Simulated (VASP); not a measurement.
# LiZn15HO16 (a cell with a defect) in VASP: notebook, part 3 of 3

VASP 6.6.1. Earlier steps stand in the parts before.

## (5) Single point, HSE06

POSCAR

```
LiZn15HO16
1.0
    6.5590399500      0.0000000000      0.0000000000
   -3.2795199700      5.6802952200      0.0000000000
    0.0000000000      0.0000000000     10.5865021000
Zn O Li H
15 16 1 1
Direct
    0.1617723820      0.3251757480      0.2523606060
    0.3363114240      0.1686181030      0.0029881800
    0.1571209940      0.3158017700      0.7574810870
    0.3260706570      0.1636354450      0.4970468750
    0.1616981570      0.8377273580      0.2522667960
    0.3325859850      0.6667869230      0.0086281770
    0.1572219450      0.8420912200      0.7573269770
    0.6659469190      0.3335153840      0.2558104600
    0.8307045970      0.1686260270      0.0030124880
    0.6659022150      0.3334260760      0.7482656130
    0.8358486290      0.1636116040      0.4970652690
    0.6742868840      0.8376585510      0.2523657420
    0.8307218320      0.6630783180      0.0029432300
    0.6833908320      0.8421566800      0.7573898470
    0.8357871100      0.6733194660      0.4970337070
    0.3353361140      0.1682446040      0.1880286660
    0.1653115560      0.3323550430      0.4370272720
    0.3303916190      0.1656349140      0.6896170800
    0.1662305140      0.3340526270      0.9428138160
    0.3325650090      0.6668494280      0.1966371690
    0.1651625830      0.8342458320      0.4368968740
    0.3325859140      0.6666267940      0.7110135420
    0.1662380320      0.8331003070      0.9427329550
    0.8312193970      0.1682052440      0.1880359900
    0.6659009840      0.3334949720      0.4422250710
    0.8336856410      0.1656775440      0.6896483260
    0.6659163880      0.3334480930      0.9358588380
    0.8311575180      0.6640546750      0.1879838000
    0.6671634170      0.8341647860      0.4369837440
    0.8336913090      0.6689617730      0.6896059500
    0.6652655450      0.8331374450      0.9427511940
    0.3324862180      0.6670547280      0.4244489430
    0.3324999410      0.6658919200      0.5861196550
```

INCAR.step1

```
SYSTEM = LiZn15HO16
PREC     = Accurate       ! precision mode
ENCUT    = 520            ! plane-wave cutoff, eV
EDIFF    = 1E-5           ! SCF threshold, eV
ISMEAR   = -1             ! smearing method
SIGMA    = 0.01           ! smearing width, eV
LREAL    = Auto         
LASPH    = .True.         ! aspherical terms in the spheres
NELM     = 100            ! most SCF steps
ALGO     = Normal         ! electronic algorithm
ISIF     = 2              ! what is computed and relaxed
LWAVE    = .True.         ! write WAVECAR
LCHARG   = .False.        ! write CHGCAR
GGA      = PE             ! functional
NBANDS   = 162            ! bands
LUSENCCL = .False.
```

INCAR.step2

```
SYSTEM = LiZn15HO16
PREC     = Accurate       ! precision mode
ENCUT    = 520            ! plane-wave cutoff, eV
EDIFF    = 1E-6           ! SCF threshold, eV
ISMEAR   = -1             ! smearing method
SIGMA    = 0.01           ! smearing width, eV
LREAL    = Auto         
LASPH    = .True.         ! aspherical terms in the spheres
NELM     = 100            ! most SCF steps
ALGO     = Normal         ! electronic algorithm
ISIF     = 2              ! what is computed and relaxed
LWAVE    = .False.        ! write WAVECAR
LCHARG   = .False.        ! write CHGCAR
GGA      = PE             ! functional
LHFCALC  = .True.         ! exact exchange
HFSCREEN = 0.2079         ! screening, 1/A
PRECFOCK = Fast         
ISTART   = 1            
NBANDS   = 162            ! bands
LUSENCCL = .False.
```

KPOINTS

```
Automatic mesh
0
Gamma
  1 1 1
  0 0 0
```

Potentials or basis: VASP PAW PBE potentials, release 64 (Zn, O, Li_sv, H).

Launch:

```sh
> cat potpaw_PBE.64/Zn/POTCAR potpaw_PBE.64/O/POTCAR potpaw_PBE.64/Li_sv/POTCAR potpaw_PBE.64/H/POTCAR > POTCAR
> cp INCAR.step1 INCAR
> mpirun -np 1 vasp_gam > vasp.out
> cp INCAR.step2 INCAR
> mpirun -np 1 vasp_gam > vasp.out
```

OUTCAR:

```text
SYSTEM = LiZn15HO16
   PREC = Accurate
   ENCUT = 520
   EDIFF = 1E-6
   ISMEAR = -1
   LREAL = Auto
   LASPH = .True.
   NELM = 100
   ISIF = 2
   GGA = PE
   LHFCALC = .True.
   HFSCREEN = 0.2079
   PRECFOCK = Fast
   ISTART = 1

 ion  position               nearest neighbor table
   1  0.162  0.325  0.252-  17 1.96  16 2.00  24 2.00  20 2.03  32 2.66
   2  0.336  0.169  0.003-  16 1.96  27 2.00  19 2.01  23 2.01
   3  0.157  0.316  0.757-  19 1.96  26 1.97  18 1.97  22 2.05
   4  0.326  0.164  0.497-  21 1.98  17 1.98  25 2.02  18 2.04
   5  0.162  0.838  0.252-  21 1.95  16 2.00  28 2.00  20 2.03  32 2.66
   6  0.333  0.667  0.009-  20 1.99  23 2.01  31 2.01  19 2.01
   7  0.157  0.842  0.757-  23 1.97  30 1.97  18 1.97  22 2.05
   8  0.666  0.334  0.256-  25 1.97  28 2.01  24 2.01  16 2.01
   9  0.831  0.169  0.003-  24 1.96  27 2.00  19 2.01  31 2.01
  10  0.666  0.333  0.748-  27 1.99  18 2.00  26 2.00  30 2.00
  11  0.836  0.164  0.497-  17 1.98  29 1.98  25 2.02  26 2.04
  12  0.674  0.838  0.252-  29 1.95  28 2.00  24 2.00  20 2.03  32 2.66
  13  0.831  0.663  0.003-  28 1.96  27 2.00  31 2.01  23 2.01
  14  0.683  0.842  0.757-  31 1.97  26 1.97  30 1.97  22 2.05
  15  0.836  0.673  0.497-  21 1.98  29 1.98  25 2.02  30 2.04
  16  0.335  0.168  0.188-   2 1.96   5 2.00   1 2.00   8 2.01
  17  0.165  0.332  0.437-  32 1.91   1 1.96  11 1.98   4 1.98
  18  0.330  0.166  0.690-   7 1.97   3 1.97  10 2.00   4 2.04
[... 11 lines left out ...]
  30  0.834  0.669  0.690-   7 1.97  14 1.97  10 2.00  15 2.04
  31  0.665  0.833  0.943-  14 1.97  13 2.01   9 2.01   6 2.01
  32  0.332  0.667  0.424-  33 1.71  21 1.90  29 1.91  17 1.91   5 2.66  12 2.66   1 2.66
  33  0.332  0.666  0.586-  22 1.32  32 1.71

  LATTYP: Found a hexagonal cell.
 ALAT       =     6.5590399500
 C/A-ratio  =     1.6140322640

  Lattice vectors:

 A1 = (   6.5590399500,   0.0000000000,   0.0000000000)
 A2 = (  -3.2795199700,   5.6802952200,   0.0000000000)
 A3 = (   0.0000000000,   0.0000000000,  10.5865021000)

Analysis of symmetry for initial positions (statically):
[... 194 lines left out ...]
   NKREDZ  =     1    reduce k-point grid by
   AEXX    =    0.2500 exact exchange contribution
   HFSCREEN=    0.2079 screening length (either q_TF or 0.3 A-1)
   HFSCREENC=   0.2079 screening length for correlation (either q_TF or 0.3 A-1)
   ENCUTFOCK=  -1.0 apply spherical cutoff to Coloumb kernel
   IVDW    =     0    specifies the selected vdW correction
   LEPSILON=     F    determine dielectric tensor
   LRPA    =     F    only Hartree local field effects (RPA)
 non-spin polarized calculation
  energy-cutoff  :      520.00
  volume of cell :      394.42
 maximum number of plane-waves:      5306
 NGX is ok and might be reduce to    50
  NGX = 28; NGY = 28; NGZ = 42

 number of electron     280.0000023 magnetization

 Free energy of the ion-electron system (eV)
  ---------------------------------------------------
  ext. energy  EPLUGINS =         0.00000000
  ---------------------------------------------------
  free energy    TOTEN  =      -181.83496491 eV

  energy without entropy =     -181.83496491  energy(sigma->0) =     -181.83496491

 E-fermi :   0.0383     XC(G=0):  -8.6429

 val. band max:       -0.2510045750   @ k =   0.0000   0.0000   0.0000
 cond. band min:       2.2304210203   @ k =   0.0000   0.0000   0.0000
 fundamental gap:      2.4814255953
 Fermi energy:         0.0382533812

 k-point     1 :       0.0000    0.0000    0.0000
  band No.  band energies     occupation
      1     -46.0751      2.00000
      2     -19.9494      2.00000
      3     -19.3453      2.00000
      4     -19.0422      2.00000
      5     -18.9388      2.00000
      6     -18.8025      2.00000
[... 144 lines left out ...]
    151       7.4792      0.00000
    152       7.4954      0.00000
 [bands above 152 left out]

------------------------ aborting loop because EDIFF is reached ----------------------------------------

  FORCE on cell =-STRESS in cart. coord.  units (eV):
  Direction    XX          YY          ZZ          XY          YZ          ZX
  --------------------------------------------------------------------------------------
  -------------------------------------------------------------------------------------
  Total       -0.7991575     -0.8226804    -14.7080028     -0.0136312     -0.0556822      0.0224168
  in kB       -3.2462300     -3.3417818    -59.7448690     -0.0553707     -0.2261846      0.0910583
  external PRESSURE =     -22.1109602 kB  Pullay stress =       0.0000000 kB

 VOLUME and BASIS-vectors are now :
 -----------------------------------------------------------------------------
  energy-cutoff  :      520.00
  volume of cell :      394.42
      direct lattice vectors                 reciprocal lattice vectors
     6.559039950  0.000000000  0.000000000     0.152461337  0.088023594 -0.000000000
    -3.279519970  5.680295220  0.000000000     0.000000000  0.176047188  0.000000000
     0.000000000  0.000000000 10.586502100     0.000000000 -0.000000000  0.094459907

 POSITION                                       TOTAL-FORCE (eV/Angst)
 -----------------------------------------------------------------------------------
     -0.00535      1.84709      2.67162        -0.000977      0.015027     -0.086132
      1.65289      0.95780      0.03163        -0.004905     -0.002725     -0.067212
     -0.00512      1.79385      8.01908         0.000719      0.167807     -0.141559
      1.60206      0.92950      5.26199         0.049751      0.025441      0.150527
     -1.68676      4.75854      2.67062         0.013314     -0.009027     -0.083433
     -0.00530      3.78755      0.09134         0.000544     -0.000881     -0.083029
[... 25 lines left out ...]
     -0.00683      3.78907      4.49343         0.005485      0.001774     -0.714418
     -0.00293      3.78246      6.20496        -0.002965      0.010364      6.440232
 -----------------------------------------------------------------------------------
    total drift:                               -0.003788     -0.002675      0.007631

  FREE ENERGIE OF THE ION-ELECTRON SYSTEM (eV)
  ---------------------------------------------------
  free  energy   TOTEN  =      -181.8349649069 eV

  energy  without entropy=     -181.8349649069  energy(sigma->0) =     -181.83496491
```

OUTCAR.step1:

```text
SYSTEM = LiZn15HO16
   PREC = Accurate
   ENCUT = 520
   EDIFF = 1E-5
   ISMEAR = -1
   LREAL = Auto
   LASPH = .True.
[... 450 lines left out ...]
     -0.00530      3.78755      0.09134         0.000616     -0.000882     -0.045097
[... 25 lines left out ...]
     -0.00683      3.78907      4.49343         0.004654      0.002178     -0.689176
     -0.00293      3.78246      6.20496        -0.002073      0.008016      5.633592
 -----------------------------------------------------------------------------------
    total drift:                               -0.004772     -0.001428     -0.018650

  FREE ENERGIE OF THE ION-ELECTRON SYSTEM (eV)
  ---------------------------------------------------
  free  energy   TOTEN  =      -141.0082599217 eV

  energy  without entropy=     -141.0082599217  energy(sigma->0) =     -141.00825992
```

OSZICAR.step1:

```text
N       E                     dE             d eps       ncg     rms          rms(c)
DAV:   1     0.511821602696E+04    0.51182E+04   -0.13547E+05   340   0.282E+03
DAV:   2     0.115927111983E+04   -0.39589E+04   -0.38199E+04   324   0.817E+02
DAV:   3     0.622188257162E+01   -0.11530E+04   -0.10877E+04   332   0.320E+02
DAV:   4    -0.163217137592E+03   -0.16944E+03   -0.16676E+03   374   0.128E+02
DAV:   5    -0.170423812139E+03   -0.72067E+01   -0.71455E+01   384   0.254E+01    0.407E+01
DAV:   6    -0.138757697832E+03    0.31666E+02   -0.12590E+02   560   0.818E+01    0.238E+01
DAV:   7    -0.141610749785E+03   -0.28531E+01   -0.38109E+01   350   0.213E+01    0.155E+01
DAV:   8    -0.142176781994E+03   -0.56603E+00   -0.16184E+01   492   0.188E+01    0.731E+00
DAV:   9    -0.140947347961E+03    0.12294E+01   -0.48301E+00   552   0.151E+01    0.177E+00
DAV:  10    -0.141007730213E+03   -0.60382E-01   -0.13245E+00   344   0.329E+00    0.610E-01
DAV:  11    -0.141009116494E+03   -0.13863E-02   -0.32833E-02   480   0.110E+00    0.488E-01
DAV:  12    -0.141007681909E+03    0.14346E-02   -0.16266E-02   464   0.682E-01    0.232E-01
DAV:  13    -0.141007902292E+03   -0.22038E-03   -0.31450E-03   432   0.441E-01    0.152E-01
DAV:  14    -0.141008205404E+03   -0.30311E-03   -0.40889E-03   400   0.378E-01    0.855E-02
DAV:  15    -0.141008276117E+03   -0.70714E-04   -0.10066E-03   384   0.196E-01    0.666E-02
DAV:  16    -0.141008256171E+03    0.19946E-04   -0.23667E-04   448   0.126E-01    0.425E-02
DAV:  17    -0.141008253953E+03    0.22179E-05   -0.21975E-04   432   0.124E-01    0.247E-02
DAV:  18    -0.141008259922E+03   -0.59685E-05   -0.89891E-05   376   0.658E-02
   1 F= -.14100826E+03 E0= -.14100826E+03  d E =-.392453E-13
```

Run time: 8.4 min. Hardware: 1 × NVIDIA H100 80GB with 1 thread of Intel Xeon Platinum 8481C at 2.70GHz (Sapphire Rapids), shared host; peak memory 1.4 GiB.

Results:

```
Free energy            : -181.8350 eV
Largest force          : 6.440 eV/Å
Band gap on the k mesh : 2.48 eV
```

Forces in eV/Å, atoms in the order of the input:
```
Zn  -0.001  0.015 -0.086
Zn  -0.005 -0.003 -0.067
Zn   0.001  0.168 -0.142
Zn   0.050  0.025  0.151
Zn   0.013 -0.009 -0.083
Zn   0.001 -0.001 -0.083
Zn   0.143 -0.083 -0.138
Zn   0.000 -0.001 -0.003
Zn   0.005 -0.003 -0.067
Zn   0.002  0.001 -0.041
Zn  -0.049  0.026  0.152
Zn  -0.013 -0.007 -0.089
Zn   0.000  0.006 -0.066
Zn  -0.143 -0.083 -0.141
Zn   0.001 -0.054  0.150
O   -0.003  0.000  0.060
O   -0.003  0.191  0.058
O    0.019  0.013 -0.097
O   -0.002 -0.010  0.088
O    0.001  0.000  0.057
O    0.157 -0.091  0.055
O    0.006 -0.019 -5.566
O   -0.009  0.006  0.085
O    0.006 -0.004  0.063
O    0.001  0.000 -0.016
O   -0.023  0.011 -0.097
O   -0.002 -0.001  0.034
O    0.001  0.004  0.060
O   -0.163 -0.093  0.056
O   -0.003 -0.024 -0.097
O    0.009  0.006  0.086
Li   0.005  0.002 -0.714
H   -0.003  0.010  6.440
```

Caveat: the k points lie up to 1.11 Å⁻¹ apart; the cutoff is under 1.25 times the usual one of these potentials, so pressure, stress and relaxed cells hold a basis-set (Pulay) error; the PAW data sets were made with another functional, which shifts forces and pressure a little.

## (6) The runs side by side

| cell | gap on the mesh (eV) | largest force (eV/Å) |
| --- | --- | --- |
| as given, atomic positions A | 2.52 | 52.50 |
| as given, atomic positions B | 2.52 | 27.21 |
| as given, atomic positions C | 2.53 | 4.65 |
| as given, atomic positions D | 2.48 | 6.44 |

Alike in all rows: task single point; level HSE06; potentials or basis VASP PAW PBE potentials, release 64 (Zn, O, Li_sv, H); no spin polarisation; k mesh 1 × 1 × 1; cutoff (eV) 520; smearing fermi-dirac 0.01 eV.

Caveats: all runs use coarse meshes; the cutoff is under 1.25 times the usual one of these potentials, so pressure, stress and relaxed cells hold a basis-set (Pulay) error; the PAW data sets were made with another functional, which shifts forces and pressure a little; atoms lie so close that the PAW spheres overlap strongly, which falsifies energies and pressures (at least some runs).

Absolute energies hang on the potentials; compare differences alone.
